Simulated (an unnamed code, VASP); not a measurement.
# Cross-check of NbC (Niobocarbide) between VASP and the unnamed code

One calculation is typed for both programs; each brings its own data sets and cutoff. How far apart do they land?

Method: plane waves, with VASP 6.6.1 beside it; relaxation of cell and atoms at PBEsol, in the unnamed code.

**1. The starting structure**

It takes space group Fm-3m (No. 225, cubic). The conventional cell has a = 4.448 Å, b = 4.448 Å, c = 4.448 Å, α = 90.00°, β = 90.00°, γ = 90.00°. Nearest to Nb lie 6 C at 2.22 Å. Nearest to C lie 6 Nb at 2.22 Å. Farther neighbours are not listed.

Coordinates:

```xyz
2
Lattice="0.0000 2.2241 2.2241 2.2241 0.0000 2.2241 2.2241 2.2241 0.0000" Properties=species:S:1:pos:R:3 pbc="T T T"
Nb    0.0000    0.0000    0.0000
C     2.2241    2.2241    2.2241
```

**2. VASP: relaxation of cell and atoms, PBEsol**

The relaxed volume is the usual yardstick between codes: its relative difference is about their pressure difference at one cell divided by the bulk modulus.

Lines of VASP's logs that name or quote its potential files are left out.

Contents of INCAR:

```
SYSTEM = NbC
PREC = Accurate
ENCUT = 520
EDIFF = 1E-07
NELM = 100
ISMEAR = 1
SIGMA = 0.15
LREAL = .FALSE.
ALGO = Normal
GGA = PS
NBANDS = 14
LASPH = .TRUE.
LORBIT = 11
LWAVE = .FALSE.
LCHARG = .FALSE.
KPAR = 4
IBRION = 2
NSW = 50
ISIF = 3
EDIFFG = -0.005
```

Contents of POSCAR:

```
NbC
1.0
    0.0000000000      2.2241252605      2.2241252605
    2.2241252605      0.0000000000      2.2241252605
    2.2241252605      2.2241252605      0.0000000000
Nb C
1 1
Direct
    0.0000000000      0.0000000000      0.0000000000
    0.5000000000      0.5000000000      0.5000000000
```

Contents of KPOINTS:

```
Automatic mesh
0
Gamma
18 18 18
0 0 0
```

PAW data sets: Nb_sv and C (PBE family, release 64).

Command:

```sh
> mpirun -np 4 vasp_std
```

Numbers of over 12 decimals in the logs are rounded to 6 here.

The program printed:

```text
[banner, memory and clock lines left out]
running    4 mpi-ranks, on    1 nodes
 distrk:  each k-point on    1 cores,    4 groups
 distr:  one band on    1 cores,    1 groups

 POSCAR found type information on POSCAR NbC
 POSCAR found :  2 types and       2 ions
|                                                                             |
|               ----> ADVICE to this user running VASP <----                  |
|                                                                             |
|     You enforced a specific xc type in the INCAR file but a different       |
|     [... a line on the potential file left out ...]
|     I HOPE YOU KNOW WHAT YOU ARE DOING!                                     |
|                                                                             |

 LDA part: xc-table for (Slater+PW92), standard interpolation
 POSCAR, INCAR and KPOINTS ok, starting setup
 FFT: planning ... GRIDC
 FFT: planning ... GRID_SOFT
 FFT: planning ... GRID
 WAVECAR not read
 entering main loop
       N       E                     dE             d eps       ncg     rms          rms(c)
DAV:   1     0.140851377440E+03    0.14085E+03   -0.90346E+03  5468   0.121E+03
DAV:   2    -0.182551196265E+02   -0.15911E+03   -0.15101E+03  6512   0.426E+02
DAV:   3    -0.250280271326E+02   -0.67729E+01   -0.65725E+01  7914   0.762E+01
DAV:   4    -0.254336582284E+02   -0.40563E+00   -0.40500E+00  7864   0.179E+01
DAV:   5    -0.254454350972E+02   -0.11777E-01   -0.11772E-01  8184   0.235E+00    0.131E+01
DAV:   6    -0.219693051672E+02    0.34761E+01   -0.92473E+00  8358   0.322E+01    0.364E+00
DAV:   7    -0.218702840022E+02    0.99021E-01   -0.52391E-01  6866   0.781E+00    0.249E+00
DAV:   8    -0.218658495674E+02    0.44344E-02   -0.17285E-01  7462   0.381E+00    0.126E+00
DAV:   9    -0.218561863274E+02    0.96632E-02   -0.41871E-02  6446   0.161E+00    0.362E-01
DAV:  10    -0.218563703111E+02   -0.18398E-03   -0.26181E-03  8028   0.552E-01    0.873E-02
DAV:  11    -0.218563331393E+02    0.37172E-04   -0.16922E-04  7418   0.125E-01    0.190E-02
DAV:  12    -0.218563304909E+02    0.26484E-05   -0.87234E-06  7982   0.396E-02    0.458E-03
DAV:  13    -0.218563302695E+02    0.22140E-06   -0.47658E-07  6844   0.648E-03    0.174E-03
DAV:  14    -0.218563302306E+02    0.38875E-07   -0.77831E-08  4260   0.403E-03
   1 F= -.21856330E+02 E0= -.21856033E+02  d E =-.218563E+02
 curvature:   0.00 expect dE= 0.000E+00 dE for cont linesearch  0.000E+00
 trial: gam= 0.00000 g(F)=  0.543E-60 g(S)=  0.243E-05 ort = 0.000E+00 (trialstep = 0.100E+01)
 search vector abs. value=  0.243E-05
 reached required accuracy - stopping structural energy minimisation
```

Hardware: 4 MPI ranks of Intel Xeon 6975P-C (Granite Rapids), shared host.

Parts of OUTCAR (step 2):

```text
ion  position               nearest neighbor table
   1  0.000  0.000  0.000-   2 2.22   2 2.22   2 2.22   2 2.22   2 2.22   2 2.22
   2  0.500  0.500  0.500-   1 2.22   1 2.22   1 2.22   1 2.22   1 2.22   1 2.22

  LATTYP: Found a face centered cubic cell.
 ALAT       =     4.4482505210

 Subroutine GETGRP returns: Found 48 space group operations
 (whereof 48 operations were pure point group operations)

The static configuration has the point symmetry O_h .

 Found    195 irreducible k-points:

   k-points           NKPTS =    195   k-points in BZ     NKDIM =    195   number of bands    NBANDS=     14

   dimension x,y,z NGX =    24 NGY =   24 NGZ =   24
   dimension x,y,z NGXF=    48 NGYF=   48 NGZF=   48

   ENCUT  =  520.0 eV  38.22 Ry    6.18 a.u.   5.85  5.85  5.85*2*pi/ulx,y,z

   NELECT =      17.0000    total number of electrons

 k-points in reciprocal lattice and weights: Automatic mesh
   0.00000000  0.00000000  0.00000000       0.000
   0.05555556  0.00000000  0.00000000       0.001
   0.11111111  0.00000000  0.00000000       0.001
   0.16666667  0.00000000  0.00000000       0.001
   0.22222222  0.00000000  0.00000000       0.001
   0.27777778  0.00000000  0.00000000       0.001
   0.33333333  0.00000000  0.00000000       0.001
   0.38888889  0.00000000  0.00000000       0.001
   0.44444444  0.00000000  0.00000000       0.001
[...]
-0.27777778  0.44444444  0.22222222       0.004
  -0.27777778  0.50000000  0.22222222       0.002

 average (electrostatic) potential at core
       1 -76.4356       2 -42.3450

 E-fermi :  12.6888

 k-point     1 :       0.0000    0.0000    0.0000
  band No.  band energies     occupation
    ...
      7      11.3187      2.00000
      8      11.3187      2.00000
      9      12.4549      2.04991
     10      12.4549      2.04991
     11      12.4549      2.04991
     12      13.0366     -0.00501
     13      13.0366     -0.00501
     14      20.4576      0.00000

 k-point     2 :       0.0556    0.0000    0.0000
  band No.  band energies     occupation
    ...
      7      11.2062      2.00000
      8      11.2062      2.00000
      9      11.9015      2.00000
     10      11.9015      2.00000
     11      12.6798      1.10186
     12      13.8622     -0.00000
     13      13.8622     -0.00000
     14      20.6044      0.00000

 k-point     3 :       0.1111    0.0000    0.0000
  band No.  band energies     occupation
    ...
      6      10.1745      2.00000
      7      10.5596      2.00000
      8      10.5596      2.00000
      9      11.8681      2.00000
     10      11.8681      2.00000
     11      13.0228     -0.00719
     12      15.0134     -0.00000
     13      15.0134     -0.00000
     14      20.9959      0.00000

  Total       -0.0057973     -0.0057973     -0.0057973      0.0000000     -0.0000000      0.0000000
  in kB       -0.4221133     -0.4221133     -0.4221133      0.0000000     -0.0000000      0.0000000
  external PRESSURE =      -0.4221133 kB  Pullay stress =       0.0000000 kB

  energy-cutoff  :      520.00
  volume of cell :       22.00
      direct lattice vectors                 reciprocal lattice vectors
     0.000000000  2.224125261  2.224125261    -0.224807482  0.224807482  0.224807482
     2.224125261  0.000000000  2.224125261     0.224807482 -0.224807482  0.224807482
     2.224125261  2.224125261  0.000000000     0.224807482  0.224807482 -0.224807482

 POSITION                                       TOTAL-FORCE (eV/Angst)
 -----------------------------------------------------------------------------------
      0.00000      0.00000      0.00000        -0.000000      0.000000     -0.000000
      2.22413      2.22413      2.22413         0.000000     -0.000000      0.000000
 -----------------------------------------------------------------------------------
    total drift:                                0.000000     -0.000000     -0.000000

  FREE ENERGIE OF THE ION-ELECTRON SYSTEM (eV)
  ---------------------------------------------------
  free  energy   TOTEN  =       -21.8563302306 eV

  energy  without entropy=      -21.8554400057  energy(sigma->0) =      -21.85603349

 reached required accuracy - stopping structural energy minimisation

 total charge
# of ion       s       p       d       tot
------------------------------------------
    1        2.170   6.088   2.418  10.675
    2        0.876   1.533   0.000   2.409
--------------------------------------------------
tot          3.046   7.621   2.418  13.085

[... 3 further parts left out ...]
```

CONTCAR:

```
NbC
   1.00000000000000
     0.0000000000000000    2.2241252605000001    2.2241252605000001
     2.2241252605000001    0.0000000000000000    2.2241252605000001
     2.2241252605000001    2.2241252605000001    0.0000000000000000
  Nb              C
     1     1
Direct
     0.0000000000000000    0.0000000000000000    0.0000000000000000
     0.5000000000000000    0.5000000000000000    0.5000000000000000
```

This run has no spin polarisation. Its electron count is odd, so without a moment it is a metal by construction.

**3. The unnamed code: relaxation of cell and atoms, PBEsol**

The unnamed code runs on its default PAW (the set named soft_2) files.

The same cell, functional, mesh and smearing now go to the unnamed code, which takes its cutoff from its data sets.

Contents of input.yaml:

```yaml
crystal:
  lattice:
    - [0.0, 2.2241252605, 2.2241252605]
    - [2.2241252605, 0.0, 2.2241252605]
    - [2.2241252605, 2.2241252605, 0.0]
  atoms:
    - { symbol: Nb, position: [0.0, 0.0, 0.0] }
    - { symbol: C, position: [0.5, 0.5, 0.5] }
hamiltonian:
  xc: pbesol
  pseudopotentials: { kind: paw }
kpoints:
  mp_grid: { grid: [18, 18, 18] }
scf:
  occupations: { method: methfessel_paxton, width: 0.15 }
relax:
  f_tol: 0.01
  max_steps: 60
  cell: { stress_tol: 0.05 }
output:
  forces: true
  stress: true
```

Command:

```sh
> dft run input.yaml --threads 4 --pin off --max-ram 9216MiB --backend cpu --events-out ev --progress --plain --runs-dir out
```

The program printed:

```text
Engine: dft, aarch64-unknown-linux-gnu
Pseudopotentials: kind: paw
Pseudopotential: Nb, paw, valence charge 13, recommended cutoff 420 eV (normal), Nb.paw
Pseudopotential: C, paw, valence charge 4, recommended cutoff 420 eV (normal), C.paw
Functional definition: PBEsol
  exchange = pbesol_x
  correlation = pbesol_c
Crystal: 2 atoms, lattice volume = 22.004 Å³
Basis set: ecut = 420 eV, 411 PW (Γ), exchange–correlation on 48×48×48 points (8 copies of the dense FFT grid, shifted against one another)
Bands: 13, of which v1, the nominal top of the filled ones, is band 9 counted from 1 (8 counted from 0)
Symmetry: 48 space group operations
Space group: Fm-3m (ITA 225), of the structure as read, at distance tolerance 2.8e-5 Å
k-points: 195 of 5832
Non-local potential: Nb, projectors of the file, l = 0: 3, l = 1: 2, l = 2: 2, l = 3: 1
Non-local potential: C, projectors of the file, l = 0: 2, l = 1: 2, l = 2: 1
PAW form: soft (Blöchl's): semilocal exchange-correlation on the pseudo side does not see the compensation charge
PAW frozen core: Nb, regenerated for the run's functional, and the local potential with it (the file was generated under x = pbe(κ = 0.804, μ = 0.219515), c = pbe(β = 0.066725))
PAW frozen core: C, regenerated for the run's functional, and the local potential with it (the file was generated under x = pbe(κ = 0.804, μ = 0.219515), c = pbe(β = 0.066725))
PAW one-centre angular grid: Nb, 590 points (default); XC on 64 Gauss nodes
PAW one-centre angular grid: C, 110 points (default); XC on 64 Gauss nodes
Initial density: superposition of atomic densities (neutral atoms: chi_scale 0, normalization atom), corrected by the library's trained network
Initial wavefunctions: pseudopotential atomic-orbital guess
Functional: x = pbesol(κ = 0.804, μ = 0.123457), c = pbesol(β = 0.046)
SCF iter   1: F=—  HF=-4743.386271 eV  |F-HF|=—  |Δ(HF+E_count)|=         —  Δρ=5.85e-3  dr2=7.36e-3  ethr=1.77e-3  ⟨swp⟩=5.0  Hψ=29408  notcnv=0  defer=39
automatic band count: the SCF goes on with 17 bands, as 13 were too few: the levels above may hold too much charge
preconditioner: auto → none  [metal: Δε(μ)=0.029 eV  Ē_g=14.091 eV  σ=0.150 eV  W_gap=0.17  n_scr=8 (ndim 8)  ℏωp=23.7 eV  f_vac=0.000  D(μ)=0.87/eV (n_scr^D=8)  sad-step TF]
SCF iter   2: F=—  HF=-4743.385154 eV  |F-HF|=—  |Δ(HF+E_count)|=   1.12e-3  S|Δr|=    0.00e0  Δρ=3.88e-3  dr2=3.55e-3  ethr=4.33e-5  ⟨swp⟩=1.0  Hψ=4875  notcnv=0  defer=39
SCF iter   3: F=—  HF=-4743.384318 eV  |F-HF|=—  |Δ(HF+E_count)|=   8.36e-4  S|Δr|=    0.00e0  Δρ=4.85e-4  dr2=3.25e-5  ethr=2.09e-5  ⟨swp⟩=1.9  Hψ=3200  notcnv=0  defer=39
SCF iter   4: F=—  HF=-4743.384308 eV  |F-HF|=—  |Δ(HF+E_count)|=   1.10e-5  S|Δr|=    0.00e0  Δρ=1.05e-4  dr2=1.54e-6  ethr=1.91e-7  ⟨swp⟩=2.9  Hψ=4476  notcnv=0  defer=39
SCF iter   5: F=-4743.384307 eV  HF=-4743.384307 eV  |F-HF|=1.35e-8  |Δ(HF+E_count)|=   6.83e-8  S|Δr|=    0.00e0  Δρ=1.28e-5  dr2=2.11e-8  ethr=5.88e-10  ⟨swp⟩=4.0  Hψ=9091  notcnv=0
SCF 1 converged in 5 iterations: F = -4743.384307 eV  dr2 = 2.11e-8
  greatest PAW one-centre occupation: 0.998 electrons in one spin orbital (limit 2), on the Nb atom at site 0 (counted from 0), in its partial waves of l = 0
relax step   1: F+E_penalty+E_count = -4743.38430745 eV  Δ(F+E_penalty+E_count) = +0.000e0 eV  max|allowed force component| = 3.517e-30 eV/Å  Δτ_max = 0.0000 Å  P = +0.339 GPa  Ω = 22.004 Å³  (5 SCF iters, dr2 threshold 1.00e-7 eV, accepted)
[...]
relax step   2: F+E_penalty+E_count = -4743.38427599 eV  Δ(F+E_penalty+E_count) = +3.146e-5 eV  max|allowed force component| = 2.334e-30 eV/Å  Δτ_max = 0.0000 Å  P = -0.165 GPa  Ω = 22.039 Å³  energy of the carried Pulay correction = -5.029e-5 eV  (3 SCF iters, dr2 threshold 2.00e-7 eV, accepted)
[...]
relax step   3: F+E_penalty+E_count = -4743.38429825 eV  Δ(F+E_penalty+E_count) = -2.226e-5 eV  max|allowed force component| = 1.643e-30 eV/Å  Δτ_max = 0.0000 Å  P = -0.000 GPa  Ω = 22.028 Å³  energy of the carried Pulay correction = -3.385e-5 eV  (3 SCF iters, dr2 threshold 6.77e-8 eV, accepted)
[...]
relax step   4: F+E_penalty+E_count = -4743.38431648 eV  Δ(F+E_penalty+E_count) = -1.824e-5 eV  max|allowed force component| = 1.545e-30 eV/Å  Δτ_max = 0.0000 Å  P = +0.002 GPa  Ω = 22.028 Å³  stress off target by 1.66e-3 GPa  SCF on the basis re-selected at this cell (its energy is not comparable with the rows above)  (4 SCF iters)
basis re-selected at this cell: Δ(F+E_penalty+E_count) = -1.824e-5 eV, ΔP = +0.002 GPa vs the last step (what re-selecting the basis moved, of the pressure what is left beyond the Pulay correction that the steps carried, after the strain that the cell walked since its last selection, with what the two solves' SCF thresholds leave and, on support functions, any second-order correction that the steps lacked; it is no m [...]
SCF converged after 4 iterations
Stability not checked: this state was not tested for a lower state beside it, because cold or Methfessel-Paxton smearing, or corrected tetrahedra, fill the levels in a way that the test cannot read (fill_not_monotonic; see scf.lower_state_search)
Free energy (F): -4743.384316 eV
Harris-Foulkes:  -4743.384316 eV  (|F-HF|=3.64e-12)
Internal energy: -4743.383423 eV  (E = F + TS)
E sigma→0 (E₀):  -4743.384093 eV
Entropy (-TS):   -0.000893 eV (-0.447 meV/atom)
Fermi energy:    18.968100 eV
--- Per-component energies (eV) ---
  E_band       = -29.595983
  E_kinetic    = 485.135887
  E_local      = -693.298567  (includes V_loc(G=0)·N_el)
  E_nonlocal   = 145.649732
  E_hartree    = 210.521703
  E_xc         = -223.978085
  E_vxc        = -274.217482  (∫ρ·V_xc dr)
  E_paw        = -3111.861155  (= ΣΔE_a)
  E_vpaw       = -113.908959  (= ΣTr[D̂ρ^β])
  E_aug_tail   = 0.000011  (compensation charges beyond the density's cutoff)
  E_ewald      = -1555.762760
  E_core_change = 0.209809  (= ΣΔE_core)
  E_smearing   = -0.000893  (= −TS)
  E_closure    = 0.000000  (closes the sum)
  Σ components = -4743.384316   (vs F -4743.384316, Δ=0.00e0)
--- Forces (eV/Å), atoms counted from 1 ---
  atom   1  Nb    -0.00000000     0.00000000    -0.00000000
  atom   2  C      0.00000000    -0.00000000     0.00000000
  max |Σ_I F_I| component: 1.12e-30 eV/Å
--- Stress (GPa, compression-positive) ---
        0.001662      -0.000000      -0.000000
       -0.000000       0.001662       0.000000
       -0.000000      -0.000000       0.001662
  P = ⅓ Tr σ = 0.0017 GPa (0.017 kbar)
--- Relaxed structure (3 steps of the walk, 3 accepted, 1 SCFs on fresh bases) ---
  F+E_penalty+E_count = -4743.38431648 eV   max|allowed force component| = 1.545e-30 eV/Å   (the final SCF, on the basis selected at the relaxed cell)
  cell:  # Å, volume = 22.0275 Å³
    - [0, 2.224908, 2.224908]
    - [2.224908, 0, 2.224908]
    - [2.224908, 2.224908, 0]
  atoms:
    - { symbol: Nb, position: [0, 0, 0] }
    - { symbol: C, position: [0.5, 0.5, 0.5] }
```

The job ended after 3.3 s (4 threads of Arm Neoverse V2, shared host; peak memory 0.37 GiB; 11 s of CPU time).

**4. Differences**

Known differences besides the PAW data sets themselves: both relaxations stop at a tolerance, which leaves soft axes loose, and VASP keeps its plane-wave basis; the cutoff is 420 eV in the unnamed code and 520 eV in VASP; the unnamed code makes its cores anew for this functional, VASP keeps those of its PBE data sets; the unnamed code adds a Pulay correction to the stress that steers its cell, VASP none. Total energies have different zeros and are not compared.

Both answers:

```csv
quantity,unnamed code,VASP,difference
volume (Å³),22.03,22.00,+0.11 %
"edge a after relaxation, in the typed setting (Å)",3.147,3.145,+0.03 %
```

The walks stopped with 0.00 GPa left in the unnamed code and -0.04 GPa in VASP; each walk ends within a tolerance, so the volume difference is uncertain by about these residues over the bulk modulus, most in soft cells.

**5. Summary of results**

| Quantity | Value |
| --- | --- |
| difference in volume (relaxation of cell and atoms, PBEsol) | 0.11 % |

The difference in volume is 0.11 % (relaxation of cell and atoms, PBEsol), within the 1.2 % picked in this series as the mark of a large difference, as far as the stopping tolerances let one tell. Differences of this kind measure data sets and numerical settings, not the functional's error against experiment.

[Lines on the potential files, build, host, timing and source positions are cut from VASP's logs without a mark.]

[Logs are printed without paths, hosts, clocks, repeated set-up lines and the standing remarks that a program may print on its own settings, such as how far it seeks lower states.]

[Hosts, paths, dates, database ids (printed as entryN), source tags and the programs' standing remarks are cut or masked in the printed files.]
